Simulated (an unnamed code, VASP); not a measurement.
# Cross-check of AlGa8N9 (Al0.1Ga0.9N, wurtzite) between VASP and the unnamed code

Wanted: the spread between two codes on one cell, functional and k mesh. The cell is invented: As first built, before any earlier steps moved the atoms or strained the cell (in the runner's words): 3x3x2 conventional cells of the GaN type (72 atoms: 36 N, 4 Al, 32 Ga); Ga/Al share their sites, the best of 600 random draws by like-pair counts in two shells; start lattice by linear mixing of the end members' cells; atoms moved at random by 0.02 A. It may not be a known or stable phase. The structure shown is the end of the unnamed-code relaxation below.

Main program and level: unnamed code; plane waves, with VASP 6.6.1 beside it; PBE with D3(BJ).

## (1) Set-up

The cell holds 72 atoms: 36 N, 4 Al and 32 Ga. Cell: a = 9.559 Å, b = 9.559 Å, c = 10.372 Å, α = 90.0°, β = 90.0°, γ = 120.0°. It derives from GaN (GaN type, space group 186), repeated 3×3×2. As first built, before any earlier steps moved the atoms or strained the cell (in the runner's words): 3x3x2 conventional cells of the GaN type (72 atoms: 36 N, 4 Al, 32 Ga); Ga/Al share their sites, the best of 600 random draws by like-pair counts in two shells; start lattice by linear mixing of the end members' cells; atoms moved at random by 0.02 A.

Structure file:

```xyz
72
Lattice="9.5589 0.0004 0.0002 -4.7791 8.2780 0.0001 0.0002 0.0002 10.3723" Properties=species:S:1:pos:R:3 pbc="T T T"
N     0.0007    1.8415    1.9374
N     1.5915    0.9170    4.5424
N     0.0012    1.8856    7.1497
N     1.5958    0.9187    9.7245
N    -1.5890    4.6009    1.9403
N     0.0045    3.6794    4.5358
N    -1.5511    4.5742    7.1461
N     0.0016    3.6788    9.6661
N    -3.1838    7.3533    1.9414
N    -1.5511    6.4614    4.5645
N    -3.2239    7.3334    7.1499
N    -1.5885    6.4398    9.7124
N     3.1903    1.8384    1.9517
N     4.7805    0.8688    4.5587
N     3.1882    1.8405    7.1315
N     4.7809    0.9162    9.7161
N     1.5924    4.6040    1.9305
N     3.1833    3.6836    4.5473
N     1.5530    4.6218    7.1656
N     3.1874    3.6783    9.7236
N     0.0044    7.3545    1.9353
N     1.5569    6.4598    4.5588
N     0.0434    7.3336    7.0902
N     1.5915    6.4404    9.6543
N     6.3720    1.8372    1.9511
N     7.9707    0.9131    4.5451
N     6.3758    1.8398    7.1295
N     7.9667    0.9189    9.7228
N     4.7802    4.6013    1.9386
N     6.3746    3.6815    4.5437
N     4.7813    4.6440    7.1504
N     6.3747    3.6783    9.7247
N     3.1842    7.3524    1.9311
N     4.7781    6.4408    4.5389
N     3.1878    7.3098    7.1673
N     4.7816    6.4390    9.6671
Al    0.0063    3.6850    7.7627
Al    0.0055    7.3552    5.1826
Al    1.5925    6.4353    7.7485
Al    4.7734    6.4391    7.7642
Ga    0.0013    1.8475   10.3501
Ga    1.5920    0.9174    2.5821
Ga    0.0016    1.8425    5.1876
Ga    1.5875    0.9181    7.7685
Ga   -1.5835    4.5972   10.3497
Ga    0.0039    3.6802    2.5809
Ga   -1.5845    4.6031    5.1856
Ga   -3.1888    7.3516   10.3507
Ga   -1.5871    6.4395    2.5931
Ga   -3.1807    7.3545    5.1864
Ga   -1.5803    6.4354    7.7539
Ga    3.1903    1.8379   10.3628
Ga    4.7810    0.9114    2.5939
Ga    3.1919    1.8325    5.1752
Ga    4.7851    0.9040    7.7581
Ga    1.5870    4.6066   10.3376
Ga    3.1850    3.6836    2.5820
Ga    1.5865    4.6078    5.1965
Ga    3.1795    3.6923    7.7673
Ga    0.0094    7.3527   10.3499
Ga    1.5931    6.4383    2.5926
Ga    6.3723    1.8374   10.3623
Ga    7.9695    0.9145    2.5816
Ga    6.3697    1.8319    5.1747
Ga    7.9722    0.9115    7.7665
Ga    4.7809    4.6071   10.3508
Ga    6.3742    3.6817    2.5820
Ga    4.7806    4.6029    5.1888
Ga    6.3784    3.6857    7.7678
Ga    3.1845    7.3478   10.3382
Ga    4.7783    6.4390    2.5822
Ga    3.1803    7.3516    5.1968
```

## (2) the unnamed code: relaxation, PBE with D3(BJ)

The unnamed code runs on its default PAW (the set named soft_2) files.

This run makes the geometry at which the two programs are then compared.

input.yaml

```yaml
crystal:
  lattice:
    - [9.62352, 0.0004, 0.00017]
    - [-4.81142, 8.33403, 0.00011]
    - [0.00019, 0.00024, 10.44022]
  atoms:
    - { symbol: "N", position: [0.1113, 0.22245, 0.18682] }
    - { symbol: "N", position: [0.22187, 0.11076, 0.43794] }
    - { symbol: "N", position: [0.11403, 0.22783, 0.6893] }
    - { symbol: "N", position: [0.22239, 0.11095, 0.93755] }
    - { symbol: "N", position: [0.11161, 0.55576, 0.1871] }
    - { symbol: "N", position: [0.22265, 0.44444, 0.4373] }
    - { symbol: "N", position: [0.114, 0.5525, 0.68897] }
    - { symbol: "N", position: [0.22231, 0.44437, 0.93193] }
    - { symbol: "N", position: [0.11102, 0.88829, 0.18718] }
    - { symbol: "N", position: [0.22801, 0.78056, 0.44008] }
    - { symbol: "N", position: [0.10555, 0.88585, 0.68931] }
    - { symbol: "N", position: [0.22272, 0.77789, 0.9364] }
    - { symbol: "N", position: [0.44477, 0.22205, 0.18814] }
    - { symbol: "N", position: [0.55254, 0.10486, 0.43952] }
    - { symbol: "N", position: [0.44464, 0.22226, 0.68753] }
    - { symbol: "N", position: [0.55546, 0.11064, 0.93675] }
    - { symbol: "N", position: [0.44463, 0.55613, 0.18618] }
    - { symbol: "N", position: [0.55548, 0.44492, 0.4384] }
    - { symbol: "N", position: [0.44153, 0.55831, 0.69085] }
    - { symbol: "N", position: [0.55557, 0.44428, 0.93745] }
    - { symbol: "N", position: [0.44464, 0.88843, 0.18659] }
    - { symbol: "N", position: [0.55297, 0.78035, 0.43951] }
    - { symbol: "N", position: [0.44747, 0.88586, 0.68356] }
    - { symbol: "N", position: [0.55542, 0.77795, 0.93083] }
    - { symbol: "N", position: [0.77754, 0.2219, 0.1881] }
    - { symbol: "N", position: [0.88898, 0.11028, 0.4382] }
    - { symbol: "N", position: [0.77806, 0.22219, 0.68734] }
    - { symbol: "N", position: [0.88889, 0.11096, 0.93738] }
    - { symbol: "N", position: [0.77796, 0.5558, 0.1869] }
    - { symbol: "N", position: [0.88919, 0.44467, 0.43806] }
    - { symbol: "N", position: [0.78067, 0.56101, 0.68934] }
    - { symbol: "N", position: [0.889, 0.44428, 0.93754] }
    - { symbol: "N", position: [0.77717, 0.88815, 0.18622] }
    - { symbol: "N", position: [0.88883, 0.77798, 0.43756] }
    - { symbol: "N", position: [0.77491, 0.88292, 0.691] }
    - { symbol: "N", position: [0.88906, 0.77775, 0.93199] }
    - { symbol: Al, position: [0.22318, 0.44512, 0.74843] }
    - { symbol: Al, position: [0.44479, 0.88848, 0.49964] }
    - { symbol: Al, position: [0.55522, 0.77732, 0.74708] }
    - { symbol: Al, position: [0.88821, 0.77776, 0.74855] }
    - { symbol: Ga, position: [0.11168, 0.22312, 0.99785] }
    - { symbol: Ga, position: [0.22195, 0.11082, 0.24891] }
    - { symbol: Ga, position: [0.11145, 0.22257, 0.50008] }
    - { symbol: Ga, position: [0.2215, 0.1109, 0.74895] }
    - { symbol: Ga, position: [0.11193, 0.55532, 0.99781] }
    - { symbol: Ga, position: [0.22266, 0.44455, 0.2488] }
    - { symbol: Ga, position: [0.11224, 0.55601, 0.49991] }
    - { symbol: Ga, position: [0.11041, 0.88808, 0.99786] }
    - { symbol: Ga, position: [0.22288, 0.77789, 0.24993] }
    - { symbol: Ga, position: [0.1114, 0.88844, 0.49997] }
    - { symbol: Ga, position: [0.22328, 0.77733, 0.74756] }
    - { symbol: Ga, position: [0.4447, 0.22196, 0.99903] }
    - { symbol: Ga, position: [0.5552, 0.11006, 0.25002] }
    - { symbol: Ga, position: [0.44455, 0.22131, 0.49892] }
    - { symbol: Ga, position: [0.5552, 0.10922, 0.74794] }
    - { symbol: Ga, position: [0.4442, 0.55639, 0.99666] }
    - { symbol: Ga, position: [0.55566, 0.44493, 0.24889] }
    - { symbol: Ga, position: [0.44421, 0.55658, 0.50091] }
    - { symbol: Ga, position: [0.5556, 0.44597, 0.74882] }
    - { symbol: Ga, position: [0.445, 0.8882, 0.9978] }
    - { symbol: Ga, position: [0.55549, 0.77774, 0.24987] }
    - { symbol: Ga, position: [0.77756, 0.22191, 0.999] }
    - { symbol: Ga, position: [0.88894, 0.11044, 0.24885] }
    - { symbol: Ga, position: [0.77698, 0.22124, 0.49888] }
    - { symbol: Ga, position: [0.88903, 0.1101, 0.74877] }
    - { symbol: Ga, position: [0.77835, 0.55644, 0.9979] }
    - { symbol: Ga, position: [0.88916, 0.44471, 0.2489] }
    - { symbol: Ga, position: [0.7781, 0.55601, 0.50019] }
    - { symbol: Ga, position: [0.88983, 0.44516, 0.74886] }
    - { symbol: Ga, position: [0.77692, 0.88761, 0.99668] }
    - { symbol: Ga, position: [0.88874, 0.77777, 0.24889] }
    - { symbol: Ga, position: [0.77671, 0.88805, 0.50093] }
kpoints:
  mp_grid: { grid: [2, 2, 2] }
hamiltonian:
  xc: pbe
  dispersion: d3bj
scf:
  occupations: { method: fixed }
output:
  forces: true
  stress: true
relax:
  f_tol: 0.02
  max_steps: 25
  cell: { stress_tol: 0.1 }
```

On the command line:

```console
$ dft run input.yaml --threads 4 --pin off --max-ram 15360MiB --backend cpu --events-out ev --progress --plain --runs-dir out
```

Numbers of over 12 decimals in the logs are rounded to 6 here.

Output:

```text
The last accepted step is kept in <dir> (removed where the run ends without a failure and the disk answers)
Engine: dft, aarch64-unknown-linux-gnu
Pseudopotentials: kind: paw
Pseudopotential: N, paw, valence charge 5, recommended cutoff 420 eV (normal), N.paw
Pseudopotential: Al, paw, valence charge 3, recommended cutoff 420 eV (normal), Al.paw
Pseudopotential: Ga, paw, valence charge 13, recommended cutoff 420 eV (normal), Ga.paw
Functional definition: PBE
  parameter kappa = 0.804
  parameter beta = 0.066725
  exchange = pbe_x(kappa = kappa, mu = beta*pi^2/3)
  correlation = pbe_c(beta = beta)
Crystal: 72 atoms, lattice volume = 837.354 Å³
Basis set: ecut = 420 eV, 16345 PW (Γ), exchange–correlation on 144×144×144 points (8 copies of the dense FFT grid, shifted against one another)
Bands: 376, of which v1, the nominal top of the filled ones, is band 304 counted from 1 (303 counted from 0)
Symmetry: 1 space group operations
Space group: P1 (ITA 1), of the structure as read, at distance tolerance 9.4e-5 Å
k-points: 8
Non-local potential: N, projectors of the file, l = 0: 2, l = 1: 2, l = 2: 1
Non-local potential: Al, projectors of the file, l = 0: 2, l = 1: 2, l = 2: 1
Non-local potential: Ga, projectors of the file, l = 0: 2, l = 1: 2, l = 2: 3, l = 3: 1
PAW form: soft (Blöchl's): semilocal exchange-correlation on the pseudo side does not see the compensation charge
PAW one-centre angular grid: N, 110 points (default); XC on 64 Gauss nodes
PAW one-centre angular grid: Al, 110 points (default); XC on 64 Gauss nodes
PAW one-centre angular grid: Ga, 590 points (default); XC on 64 Gauss nodes
Initial density: superposition of atomic densities (neutral atoms: chi_scale 0, normalization atom), corrected by the library's trained network
Initial wavefunctions: pseudopotential atomic-orbital guess
Functional: x = pbe(κ = 0.804, μ = 0.219515), c = pbe(β = 0.066725)
SCF iter   1: F=—  HF=-137088.057624 eV  |F-HF|=—  |Δ(HF+E_count)|=         —  Δρ=9.88e-4  dr2=9.21e-3  ethr=1.77e-3  ⟨swp⟩=4.5  Hψ=8598  notcnv=0  defer=550
preconditioner: auto → Resta (q_TF=auto, 2.587 Å⁻¹)  ε∞=4.8  [insulator: Δε(μ)=1.934 eV  Ē_g=16.252 eV  n_scr=236 (ndim 8)  ℏωp=31.6 eV  f_vac=0.005  ε∞_Penn≈4.8]
SCF iter   2: F=—  HF=-137088.064037 eV  |F-HF|=—  |Δ(HF+E_count)|=   6.41e-3  Δρ=5.30e-4  dr2=1.86e-3  ethr=1.52e-6  ⟨swp⟩=2.0  Hψ=5696  notcnv=0  defer=560
SCF iter   3: F=—  HF=-137088.065865 eV  |F-HF|=—  |Δ(HF+E_count)|=   1.83e-3  Δρ=2.34e-4  dr2=5.13e-4  ethr=3.05e-7  ⟨swp⟩=2.0  Hψ=4628  notcnv=0  defer=559
SCF iter   4: F=—  HF=-137088.066231 eV  |F-HF|=—  |Δ(HF+E_count)|=   3.66e-4  Δρ=6.43e-5  dr2=4.52e-5  ethr=8.43e-8  ⟨swp⟩=2.0  Hψ=4904  notcnv=0  defer=546
SCF iter   5: F=—  HF=-137088.066293 eV  |F-HF|=—  |Δ(HF+E_count)|=   6.19e-5  Δρ=3.41e-5  dr2=7.44e-6  ethr=7.43e-9  ⟨swp⟩=2.0  Hψ=4904  notcnv=0  defer=540
SCF iter   6: F=—  HF=-137088.066298 eV  |F-HF|=—  |Δ(HF+E_count)|=   5.04e-6  Δρ=1.23e-5  dr2=1.18e-6  ethr=1.22e-9  ⟨swp⟩=2.0  Hψ=4895  notcnv=0  defer=540
SCF iter   7: F=—  HF=-137088.066299 eV  |F-HF|=—  |Δ(HF+E_count)|=   5.87e-7  Δρ=3.87e-6  dr2=1.06e-7  ethr=1.94e-10  ⟨swp⟩=2.0  Hψ=4900  notcnv=0  defer=540
SCF iter   8: F=-137088.066299 eV  HF=-137088.066299 eV  |F-HF|=3.04e-8  |Δ(HF+E_count)|=   7.22e-8  Δρ=2.23e-6  dr2=4.27e-8  ethr=1.64e-11  ⟨swp⟩=3.0  Hψ=7904  notcnv=0
SCF 1 converged in 8 iterations: F = -137088.066299 eV  dr2 = 4.27e-8
  greatest PAW one-centre occupation: 0.995 electrons in one spin orbital (limit 2), on the Ga atom at site 50 (counted from 0), in its partial waves of l = 2
relax step   1: F+E_penalty+E_count = -137088.06629869 eV  Δ(F+E_penalty+E_count) = +0.000e0 eV  max|allowed force component| = 2.984e-3 eV/Å  Δτ_max = 0.0000 Å  P = -3.552 GPa  Ω = 837.354 Å³  (8 SCF iters, dr2 threshold 1.00e-7 eV, accepted)
Crystal: 72 atoms, lattice volume = 827.109 Å³
Basis set: ecut = 420 eV, 16181 PW (Γ), exchange–correlation on 144×144×144 points (8 copies of the dense FFT grid, shifted against one another)
Initial density: handed on by an earlier stage of this run
Initial wavefunctions: those handed on with the density
iter 1 solved again at ethr=8.50e-6 eV; its pass at ethr=3.10e-3 eV (dr2=5.17e-2 eV) is discarded
SCF iter   1: F=—  HF=-137088.270148 eV  |F-HF|=—  |Δ(HF+E_count)|=         —  Δρ=2.37e-3  dr2=5.25e-2  ethr=8.50e-6  ⟨swp⟩=2.5  Hψ=9851  notcnv=0  defer=552
preconditioner: auto → Resta (q_TF=auto, 2.592 Å⁻¹)  ε∞=4.8  [insulator: Δε(μ)=2.037 eV  Ē_g=16.335 eV  n_scr=236 (ndim 8)  ℏωp=31.8 eV  f_vac=0.004  ε∞_Penn≈4.8]
SCF iter   2: F=—  HF=-137088.256175 eV  |F-HF|=—  |Δ(HF+E_count)|=   1.40e-2  Δρ=5.12e-4  dr2=2.24e-3  ethr=8.50e-6  ⟨swp⟩=2.0  Hψ=4897  notcnv=0  defer=560
SCF iter   3: F=—  HF=-137088.256183 eV  |F-HF|=—  |Δ(HF+E_count)|=   7.63e-6  Δρ=3.04e-4  dr2=6.86e-4  ethr=3.68e-7  ⟨swp⟩=2.0  Hψ=4842  notcnv=0  defer=536
[...]
atom  32  N     -0.00007292    -0.00015879    -0.00098369
  atom  33  N     -0.00002445    -0.00036420    -0.00104276
  atom  34  N     -0.00001413    -0.00028674    -0.00224434
  atom  35  N      0.00063288    -0.00652241     0.00233811
  atom  36  N      0.00006140     0.00025905    -0.00808546
  atom  37  Al    -0.00151610    -0.00027801     0.00219441
  atom  38  Al    -0.00011508     0.00083743    -0.00008339
  atom  39  Al    -0.00062397     0.00000440     0.00326876
  atom  40  Al     0.00126153    -0.00153262     0.00192542
  atom  41  Ga     0.00013357    -0.00093088     0.00211743
  atom  42  Ga    -0.00040843     0.00016097     0.00108119
  atom  43  Ga     0.00025941    -0.00033264     0.00045444
  atom  44  Ga     0.00151097     0.00038765     0.00176729
  atom  45  Ga    -0.00047863     0.00075245     0.00240769
  atom  46  Ga    -0.00008063    -0.00012367     0.00172630
  atom  47  Ga    -0.00085040    -0.00117813     0.00083859
  atom  48  Ga     0.00037305     0.00036885     0.00178654
  atom  49  Ga    -0.00052737    -0.00038612     0.00021256
  atom  50  Ga    -0.00088493     0.00091306     0.00041400
  atom  51  Ga    -0.00065195    -0.00001214     0.00249648
  atom  52  Ga    -0.00013361    -0.00038496     0.00121009
  atom  53  Ga    -0.00010664     0.00047916     0.00019495
  atom  54  Ga    -0.00063959     0.00045747     0.00139448
  atom  55  Ga    -0.00016058     0.00192443     0.00221085
[...]
atom  65  Ga    -0.00117208     0.00159345     0.00183236
  atom  66  Ga    -0.00012206     0.00001915     0.00220798
  atom  67  Ga    -0.00020816     0.00017796     0.00085844
  atom  68  Ga     0.00021630    -0.00061057     0.00043882
  atom  69  Ga    -0.00037317    -0.00119600     0.00120802
  atom  70  Ga     0.00016409     0.00026949     0.00279176
  atom  71  Ga    -0.00005374    -0.00014235     0.00180467
  atom  72  Ga     0.00132873     0.00079333    -0.00039804
  max |Σ_I F_I| component: 1.18e-5 eV/Å
--- Stress (GPa, compression-positive) ---
       -0.020777       0.001019       0.000256
        0.001018      -0.021473      -0.000256
        0.000255      -0.000249      -0.060052
  P = ⅓ Tr σ = -0.0341 GPa (-0.341 kbar)
--- Relaxed structure (3 steps of the walk, 3 accepted, 1 SCFs on fresh bases) ---
  F+E_penalty+E_count = -137088.25924053 eV   max|allowed force component| = 8.356e-3 eV/Å   (the final SCF, on the basis selected at the relaxed cell)
  cell:  # Å, volume = 820.7665 Å³
    - [9.558859, 0.000395456, 0.000153755]
    - [-4.779094, 8.278024, 0.000124705]
    - [0.000172298, 0.000248222, 10.372335]
  atoms:
    - { symbol: N, position: [0.111293, 0.222445, 0.186780] }
    - { symbol: N, position: [0.221859, 0.110748, 0.437926] }
    - { symbol: N, position: [0.113980, 0.227763, 0.689298] }
    - { symbol: N, position: [0.222389, 0.110938, 0.937544] }
    - { symbol: N, position: [0.111628, 0.555783, 0.187058] }
    - { symbol: N, position: [0.222667, 0.444455, 0.437290] }
    - { symbol: N, position: [0.113973, 0.552542, 0.688952] }
    - { symbol: N, position: [0.222319, 0.444372, 0.931901] }
    - { symbol: N, position: [0.111028, 0.888277, 0.187163] }
    - { symbol: N, position: [0.227956, 0.780531, 0.440053] }
    - { symbol: N, position: [0.105622, 0.885858, 0.689310] }
    - { symbol: N, position: [0.222727, 0.777900, 0.936357] }
    - { symbol: N, position: [0.444773, 0.222051, 0.188148] }
    - { symbol: N, position: [0.552558, 0.104907, 0.439498] }
    - { symbol: N, position: [0.444655, 0.222287, 0.687539] }
    - { symbol: N, position: [0.555453, 0.110633, 0.936719] }
    - { symbol: N, position: [0.444642, 0.556148, 0.186107] }
    - { symbol: N, position: [0.555469, 0.444941, 0.438386] }
    - { symbol: N, position: [0.441571, 0.558283, 0.690823] }
    - { symbol: N, position: [0.555561, 0.444290, 0.937436] }
    - { symbol: N, position: [0.444632, 0.888411, 0.186575] }
    - { symbol: N, position: [0.553005, 0.780320, 0.439497] }
    - { symbol: N, position: [0.447427, 0.885873, 0.683546] }
    - { symbol: N, position: [0.555428, 0.777956, 0.930764] }
[...]
- { symbol: N, position: [0.777957, 0.555800, 0.186877] }
    - { symbol: N, position: [0.889202, 0.444678, 0.438037] }
    - { symbol: N, position: [0.780629, 0.560939, 0.689346] }
    - { symbol: N, position: [0.889001, 0.444279, 0.937539] }
    - { symbol: N, position: [0.777147, 0.888140, 0.186159] }
    - { symbol: N, position: [0.888831, 0.778000, 0.437573] }
    - { symbol: N, position: [0.774935, 0.882985, 0.690980] }
    - { symbol: N, position: [0.889067, 0.777769, 0.931986] }
    - { symbol: Al, position: [0.223195, 0.445117, 0.748397] }
    - { symbol: Al, position: [0.444783, 0.888482, 0.499641] }
    - { symbol: Al, position: [0.555228, 0.777347, 0.747015] }
    - { symbol: Al, position: [0.888218, 0.777786, 0.748529] }
    - { symbol: Ga, position: [0.111689, 0.223153, 0.997847] }
    - { symbol: Ga, position: [0.221939, 0.110813, 0.248936] }
    - { symbol: Ga, position: [0.111435, 0.222562, 0.500125] }
    - { symbol: Ga, position: [0.221491, 0.110872, 0.748959] }
    - { symbol: Ga, position: [0.111961, 0.555321, 0.997806] }
    - { symbol: Ga, position: [0.222672, 0.444560, 0.248817] }
    - { symbol: Ga, position: [0.112227, 0.556037, 0.499942] }
    - { symbol: Ga, position: [0.110385, 0.888048, 0.997897] }
    - { symbol: Ga, position: [0.222869, 0.777883, 0.249995] }
    - { symbol: Ga, position: [0.111415, 0.888422, 0.500011] }
    - { symbol: Ga, position: [0.223329, 0.777378, 0.747542] }
    - { symbol: Ga, position: [0.444706, 0.221971, 0.999072] }
    - { symbol: Ga, position: [0.555193, 0.110057, 0.250065] }
    - { symbol: Ga, position: [0.444572, 0.221326, 0.498930] }
    - { symbol: Ga, position: [0.555155, 0.109163, 0.747949] }
    - { symbol: Ga, position: [0.444196, 0.556430, 0.996645] }
    - { symbol: Ga, position: [0.555646, 0.444951, 0.248920] }
    - { symbol: Ga, position: [0.444236, 0.556594, 0.500979] }
    - { symbol: Ga, position: [0.555595, 0.445987, 0.748827] }
    - { symbol: Ga, position: [0.445016, 0.888166, 0.997819] }
    - { symbol: Ga, position: [0.555499, 0.777728, 0.249939] }
    - { symbol: Ga, position: [0.777560, 0.221903, 0.999024] }
    - { symbol: Ga, position: [0.888934, 0.110418, 0.248879] }
    - { symbol: Ga, position: [0.776974, 0.221248, 0.498885] }
    - { symbol: Ga, position: [0.889015, 0.110039, 0.748757] }
    - { symbol: Ga, position: [0.778363, 0.556481, 0.997912] }
    - { symbol: Ga, position: [0.889172, 0.444713, 0.248910] }
    - { symbol: Ga, position: [0.778090, 0.555990, 0.500241] }
    - { symbol: Ga, position: [0.889833, 0.445171, 0.748882] }
    - { symbol: Ga, position: [0.776877, 0.887562, 0.996687] }
    - { symbol: Ga, position: [0.888742, 0.777789, 0.248928] }
    - { symbol: Ga, position: [0.776689, 0.888043, 0.501003] }
```

Wall time 2.9 min (4 threads of Arm Neoverse V2, shared host); peak memory 6.6 GiB.

Reading the cycles: dr2 is the Hartree energy of the density residual (eV), the measure of convergence; HF is the Harris–Foulkes estimate of the energy, which meets the free energy F at convergence.

[end of part 1 of 2]

[Lines on the potential files, build, host, timing and source positions are cut from VASP's logs without a mark.]

[Logs are printed without paths, hosts, clocks, repeated set-up lines and the standing remarks that a program may print on its own settings, such as how far it seeks lower states.]

[Hosts, paths, dates, database ids (printed as entryN), source tags and the programs' standing remarks are cut or masked in the printed files.]

[VASP runs that did not converge can be left out without a line of their own.]
